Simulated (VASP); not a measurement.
# Bi2S2O: the band gap, functional by functional, part 2 of 3

How does the band gap of Bi2S2O depend on the functional? The starting structure is a cell with measured lattice constants from the literature and the atomic positions of a computed structure of the Materials Project. The atoms were first relaxed with LDA in that cell, in a run that isn't shown, and the relaxed structure is the one below. Meshes and data sets differ where the inputs say so.

VASP 6.6.1.

Results so far: LDA 0.911 eV; PBE 0.993 eV.

### Step 4. Bands with r2SCAN

Level of this step: r2SCAN; plane waves and PAW (Bi_d, S, O) (VASP).

r2SCAN adds the kinetic-energy density, costs more than a GGA and is run with LASPH.

File INCAR:

```
SYSTEM = Bi2S2O
PREC = Accurate
ENCUT = 460
EDIFF = 1E-06
NELM = 100
ISMEAR = 0
SIGMA = 0.03
LREAL = .FALSE.
ALGO = Normal
METAGGA = R2SCAN
LASPH = .TRUE.
NBANDS = 73
LORBIT = 11
LWAVE = .FALSE.
LCHARG = .FALSE.
KPAR = 8
NCORE = 2
```

File POSCAR:

```
Bi2S2O
1.0
    3.9609000000      0.0000000000      0.0000000000
    0.0000000000      3.9609000000      0.0000000000
    0.0000000000      0.0000000000     13.8024000000
Bi S O
4 4 2
Direct
    0.0000000000      0.5000000000      0.4101039799
    0.5000000000      0.0000000000      0.5898960201
    0.5000000000      0.0000000000      0.1322011462
    0.0000000000      0.5000000000      0.8677988538
    0.5000000000      0.0000000000      0.3141311140
    0.0000000000      0.5000000000      0.6858688860
    0.0000000000      0.5000000000      0.1058288057
    0.5000000000      0.0000000000      0.8941711943
    0.5000000000      0.5000000000      0.5000000000
    0.0000000000      0.0000000000      0.5000000000
```

File KPOINTS:

```
Automatic mesh
0
Gamma
6 6 2
0 0 0
```

File KPOINTS_OPT:

```
Line mode
8
Line-mode
Reciprocal
  0.00000000   0.00000000   0.00000000 GAMMA
  0.00000000   0.50000000   0.00000000 X

  0.00000000   0.50000000   0.00000000 X
  0.50000000   0.50000000   0.00000000 M

  0.50000000   0.50000000   0.00000000 M
  0.00000000   0.00000000   0.00000000 GAMMA

  0.00000000   0.00000000   0.00000000 GAMMA
  0.00000000   0.00000000   0.50000000 Z

  0.00000000   0.00000000   0.50000000 Z
  0.00000000   0.50000000   0.50000000 R

  0.00000000   0.50000000   0.50000000 R
  0.50000000   0.50000000   0.50000000 A

  0.50000000   0.50000000   0.50000000 A
  0.00000000   0.00000000   0.50000000 Z

  0.00000000   0.50000000   0.00000000 X
  0.00000000   0.50000000   0.50000000 R

  0.50000000   0.50000000   0.00000000 M
  0.50000000   0.50000000   0.50000000 A
```

Potentials, in the order of the species: Bi_d, S and O (PBE family, release 64).

Started as:

```bash
mpirun -np 16 vasp_std
```

The log of the run:

```text
[banner, memory and clock lines left out]
running   16 mpi-ranks, on    1 nodes
[...]
|                                                                             |
|               ----> ADVICE to this user running VASP <----                  |
|                                                                             |
|     You enforced a specific xc type in the INCAR file but a different       |
|     [... a line on the potential file left out ...]
|     I HOPE YOU KNOW WHAT YOU ARE DOING!                                     |
|                                                                             |

 LDA part: xc-table for (None), standard interpolation
 POSCAR, INCAR and KPOINTS ok, starting setup
[...]
entering main loop
       N       E                     dE             d eps       ncg     rms          rms(c)
DAV:   1     0.869501563972E+03    0.86950E+03   -0.42183E+04  2928   0.140E+03
DAV:   2    -0.126755527073E+03   -0.99626E+03   -0.93311E+03  2976   0.410E+02
[...]
DAV:  15    -0.285398488163E+03   -0.13926E-05   -0.72707E-06  3784   0.162E-02    0.453E-03
DAV:  16    -0.285398487646E+03    0.51660E-06   -0.83964E-07  1926   0.607E-03
   1 F= -.28539849E+03 E0= -.28539849E+03  d E =-.540514E-22
 Start KPOINTS_OPT (optional k-point list driver)
k-point batch [1-20\72]
       N       E                     dE             ncg
DAV:   1     0.869860638985E+04   -0.33118E+05     2928
DAV:   2    -0.111412790122E+05   -0.19840E+05     2960
DAV:   3    -0.145662319139E+05   -0.34250E+04     3415
DAV:   4    -0.147788681588E+05   -0.21264E+03     3472
[...]
DAV:   8    -0.147880542434E+05   -0.12328E-03     4288
DAV:   9    -0.147880542455E+05   -0.21546E-05     2600
DAV:  10    -0.147880542459E+05   -0.40572E-06     2072
[...]
k-point batch [61-72\72]
       N       E                     dE             ncg
DAV:   1     0.170313387859E+05   -0.29787E+05     1776
DAV:   2     0.516710945921E+04   -0.11864E+05     1792
DAV:   3     0.316037385770E+04   -0.20067E+04     2087
DAV:   4     0.303900755701E+04   -0.12137E+03     2080
[...]
DAV:   8     0.303363092297E+04   -0.68457E-04     2576
DAV:   9     0.303363092176E+04   -0.12106E-05     1608
DAV:  10     0.303363092154E+04   -0.22616E-06     1296
```

It took 4.5 min on 16 MPI ranks of AMD EPYC 7R43, shared host; peak memory 5.4 GiB; 71 min of CPU time.

OUTCAR, selected parts (step 4):

```text
  Total        0.9257523      0.9257523      1.9196011      0.0000000      0.0000000      0.0000000
  in kB        6.8495657      6.8495657     14.2029709      0.0000000      0.0000000      0.0000000
  external PRESSURE =       9.3007008 kB  Pullay stress =       0.0000000 kB

 POSITION                                       TOTAL-FORCE (eV/Angst)
 -----------------------------------------------------------------------------------
      0.00000      1.98045      5.66042         0.000000     -0.000000     -0.110140
      1.98045      0.00000      8.14198         0.000000      0.000000      0.110140
      1.98045      0.00000      1.82469        -0.000000      0.000000      0.110395
      0.00000      1.98045     11.97771         0.000000      0.000000     -0.110395
      1.98045      0.00000      4.33576         0.000000      0.000000     -0.187384
      0.00000      1.98045      9.46664         0.000000     -0.000000      0.187384
      0.00000      1.98045      1.46069         0.000000      0.000000      0.063626
      1.98045      0.00000     12.34171         0.000000      0.000000     -0.063626
      1.98045      1.98045      6.90120         0.000000     -0.000000     -0.000000
      0.00000      0.00000      6.90120         0.000000      0.000000     -0.000000
 -----------------------------------------------------------------------------------
    total drift:                                0.000000      0.000000     -0.000000

  FREE ENERGIE OF THE ION-ELECTRON SYSTEM (eV)
  ---------------------------------------------------
  free  energy   TOTEN  =      -285.3984876461 eV

  energy  without entropy=     -285.3984876461  energy(sigma->0) =     -285.39848765

[... 2 parts as in an earlier step ...]

[... 1 further part left out ...]
[key lines of the parts left out:]
E-fermi :   5.9096
```

r2SCAN gives a direct gap of 1.190 eV. The least gap is +0.279 eV from that of LDA.

### Step 5. Bands with TB-mBJ

TB-mBJ is a local potential fitted to gaps: it costs far less than a hybrid but gives no energy. Its energies, forces and stress mean nothing.

Changes to INCAR since step 4:

```diff
@@ -4,3 +4,3 @@
 EDIFF = 1E-06
-NELM = 100
+NELM = 150
 ISMEAR = 0
@@ -9,3 +9,3 @@
 ALGO = Normal
-METAGGA = R2SCAN
+METAGGA = MBJ
 LASPH = .TRUE.
```

POSCAR is that of step 4.

KPOINTS is that of step 4.

KPOINTS_OPT is that of step 4.

Started as:

```bash
mpirun -np 16 vasp_std
```

The log of the run:

```text
[banner, memory and clock lines left out]
running   16 mpi-ranks, on    1 nodes
[...]
[... a notice as in an earlier step ...]

 LDA part: xc-table for (None), standard interpolation
 POSCAR, INCAR and KPOINTS ok, starting setup
[...]
entering main loop
       N       E                     dE             d eps       ncg     rms          rms(c)
DAV:   1     0.604508239277E+04    0.60451E+04   -0.41082E+04  2928   0.136E+03
DAV:   2     0.508016345203E+04   -0.96492E+03   -0.90430E+03  2968   0.399E+02
DAV:   3     0.491157360547E+04   -0.16859E+03   -0.15912E+03  3418   0.175E+02
DAV:   4     0.490042457184E+04   -0.11149E+02   -0.10964E+02  3496   0.455E+01
[...]
DAV: 101     0.493347358913E+04    0.63291E+02   -0.11721E+03  3961   0.173E+02    0.825E+01
DAV: 102     0.484320800549E+04   -0.90266E+02   -0.13396E+03  3676   0.293E+02    0.166E+02
DAV: 103     0.491179745454E+04    0.68589E+02   -0.23521E+03  3874   0.440E+02    0.823E+01
 WARNING: Sub-Space-Matrix is not hermitian in DAV            3
[...]
old charge density:    99.10753 new  100.13567
BRMIX: very serious problems
 the old and the new charge density differ
 old charge density:    99.10753 new  100.13567
BRMIX: very serious problems
 the old and the new charge density differ
 old charge density:    99.10753 new  100.13567
    0.246E+02
|                                                                             |
|     EEEEEEE  RRRRRR   RRRRRR   OOOOOOO  RRRRRR      ###     ###     ###     |
|     E        R     R  R     R  O     O  R     R     ###     ###     ###     |
|     E        R     R  R     R  O     O  R     R     ###     ###     ###     |
|     EEEEE    RRRRRR   RRRRRR   O     O  RRRRRR       #       #       #      |
|     E        R   R    R   R    O     O  R   R                               |
|     E        R    R   R    R   O     O  R    R      ###     ###     ###     |
|     EEEEEEE  R     R  R     R  OOOOOOO  R     R     ###     ###     ###     |
|                                                                             |
|     EDDAV: Call to ZHEGV failed. Returncode = 7 1 8                         |
|                                                                             |
|       ---->  I REFUSE TO CONTINUE WITH THIS SICK JOB ... BYE!!! <----       |
|                                                                             |

1
1
1
1
1
1
1
1
1
1
1
1
1
1
1
1
```

Run time: 5.2 min. Hardware: 16 MPI ranks.

VASP stopped with this message: “EDDAV: Call to ZHEGV failed”.

### Step 6. Bands with LDA + spin-orbit coupling

Spin-orbit coupling is switched on in this step.

File INCAR:

```
SYSTEM = Bi2S2O
PREC = Accurate
ENCUT = 460
EDIFF = 1E-06
NELM = 100
ISMEAR = 0
SIGMA = 0.03
LREAL = .FALSE.
ALGO = Normal
GGA = CA
LNONCOLLINEAR = .TRUE.
MAGMOM = 0 0 0 0 0 0 0 0 0 0 0 0 0 0 0 0 0 0 0 0 0 0 0 0 0 0 0 0 0 0
NBANDS = 118
GGA_COMPAT = .FALSE.
LASPH = .TRUE.
LSORBIT = .TRUE.
LORBIT = 11
LWAVE = .FALSE.
LCHARG = .FALSE.
KPAR = 8
NCORE = 2
```

POSCAR is that of step 5.

KPOINTS is that of step 5.

KPOINTS_OPT is that of step 5.

Potentials, in the order of the species: Bi_d, S and O (LDA family, release 64).

Started as:

```bash
mpirun -np 16 vasp_ncl
```

The log of the run:

```text
[... set-up lines as in an earlier step ...]
 entering main loop
       N       E                     dE             d eps       ncg     rms          rms(c)
DAV:   1     0.118852704289E+04    0.11885E+04   -0.41629E+04  4816   0.170E+03
DAV:   2     0.160456147809E+03   -0.10281E+04   -0.99322E+03  4888   0.484E+02
DAV:   3    -0.431145580047E+02   -0.20357E+03   -0.19162E+03  5424   0.226E+02
DAV:   4    -0.620383019722E+02   -0.18924E+02   -0.18293E+02  5712   0.647E+01
[...]
DAV:  13    -0.577068006746E+02   -0.11397E-04   -0.38133E-05  5768   0.348E-02    0.181E-02
DAV:  14    -0.577068031285E+02   -0.24539E-05   -0.12703E-05  5696   0.190E-02    0.112E-02
DAV:  15    -0.577068027134E+02    0.41515E-06   -0.16463E-06  4288   0.660E-03
   1 F= -.57706803E+02 E0= -.57706803E+02  d E =-.106843E-25  mag=    -0.0000    -0.0000     0.0000
 Start KPOINTS_OPT (optional k-point list driver)
k-point batch [1-20\72]
       N       E                     dE             ncg
DAV:   1     0.109554534023E+05   -0.29295E+05     4808
DAV:   2    -0.949841164738E+04   -0.20454E+05     4816
DAV:   3    -0.135028519473E+05   -0.40044E+04     5494
DAV:   4    -0.138647104321E+05   -0.36186E+03     5712
[...]
DAV:   9    -0.138841449992E+05   -0.26932E-04     5728
DAV:  10    -0.138841450003E+05   -0.11728E-05     3776
DAV:  11    -0.138841450005E+05   -0.19809E-06     3480
[...]
k-point batch [61-72\72]
       N       E                     dE             ncg
DAV:   1     0.176234180309E+05   -0.27790E+05     2920
DAV:   2     0.522907442942E+04   -0.12394E+05     2968
DAV:   3     0.291143482443E+04   -0.23176E+04     3306
DAV:   4     0.271243386093E+04   -0.19900E+03     3320
[...]
DAV:   9     0.270118801738E+04   -0.18112E-04     3456
DAV:  10     0.270118801627E+04   -0.11049E-05     2232
DAV:  11     0.270118801613E+04   -0.14730E-06     2088
```

It took 5.1 min on 16 MPI ranks; peak memory 11 GiB.

From OUTCAR (step 6):

```text
  Total       -4.0810736     -4.0810736     -1.9870809      0.0000000      0.0000000     -0.0000000
  in kB      -30.1955293    -30.1955293    -14.7022488      0.0000000      0.0000000     -0.0000000
  external PRESSURE =     -25.0311025 kB  Pullay stress =       0.0000000 kB

 POSITION                                       TOTAL-FORCE (eV/Angst)
 -----------------------------------------------------------------------------------
      0.00000      1.98045      5.66042        -0.000000      0.000000     -0.107904
      1.98045      0.00000      8.14198        -0.000000      0.000000      0.107904
      1.98045      0.00000      1.82469         0.000000      0.000000     -0.043448
      0.00000      1.98045     11.97771        -0.000000      0.000000      0.043448
      1.98045      0.00000      4.33576         0.000000      0.000000      0.072500
      0.00000      1.98045      9.46664        -0.000000     -0.000000     -0.072500
      0.00000      1.98045      1.46069        -0.000000      0.000000      0.035862
      1.98045      0.00000     12.34171         0.000000      0.000000     -0.035862
      1.98045      1.98045      6.90120        -0.000000     -0.000000      0.000000
      0.00000      0.00000      6.90120        -0.000000      0.000000      0.000000
 -----------------------------------------------------------------------------------
    total drift:                                0.000000      0.000000      0.000000

  FREE ENERGIE OF THE ION-ELECTRON SYSTEM (eV)
  ---------------------------------------------------
  free  energy   TOTEN  =       -57.7068027134 eV

  energy  without entropy=      -57.7068027134  energy(sigma->0) =      -57.70680271

 magnetization (x)
# of ion       s       p       d       tot
------------------------------------------
    1       -0.000  -0.000   0.000  -0.000
    2       -0.000  -0.000   0.000  -0.000
    3        0.000   0.000   0.000   0.000
    4        0.000   0.000   0.000   0.000
    5        0.000   0.000   0.000   0.000
    6        0.000   0.000   0.000   0.000
    7        0.000   0.000   0.000   0.000
    8        0.000   0.000   0.000   0.000
    9        0.000   0.000   0.000   0.000
   10        0.000   0.000   0.000   0.000
--------------------------------------------------
tot         -0.000  -0.000   0.000  -0.000

 magnetization (y)
# of ion       s       p       d       tot
------------------------------------------
    1        0.000  -0.000   0.000  -0.000
    2        0.000   0.000   0.000   0.000
    3        0.000   0.000   0.000   0.000
    4        0.000   0.000   0.000   0.000
    5        0.000   0.000   0.000   0.000
    6        0.000   0.000   0.000   0.000
    7        0.000   0.000   0.000   0.000
    8        0.000   0.000   0.000   0.000
    9       -0.000   0.000   0.000  -0.000
   10        0.000   0.000   0.000   0.000
--------------------------------------------------
tot          0.000   0.000   0.000   0.000

 magnetization (z)
# of ion       s       p       d       tot
------------------------------------------
    1        0.000  -0.000   0.000   0.000
    2        0.000  -0.000   0.000   0.000
    3       -0.000  -0.000   0.000  -0.000
    4       -0.000  -0.000   0.000  -0.000
    5        0.000   0.000   0.000   0.000
    6        0.000   0.000   0.000   0.000
    7       -0.000   0.000   0.000  -0.000
    8        0.000  -0.000   0.000  -0.000
    9        0.000  -0.000   0.000  -0.000
   10       -0.000  -0.000   0.000  -0.000
--------------------------------------------------
tot          0.000  -0.000   0.000  -0.000

[... 1 part as in an earlier step ...]

[... 2 further parts left out ...]
[key lines of the parts left out:]
E-fermi :   5.8284
```

LDA + spin-orbit coupling gives a least gap of 0.560 eV, and a least direct gap of 0.571 eV. The least gap is -0.351 eV from that of LDA.

(Continued in part 3 of 3.)

[Lines on the potential files, build, host, timing and source positions are cut from VASP's logs without a mark.]

[Logs are printed without paths, hosts, clocks, repeated set-up lines and the standing remarks that a program may print on its own settings, such as how far it seeks lower states.]

[Hosts, paths, dates, database ids (printed as entryN), source tags and the programs' standing remarks are cut or masked in the printed files.]
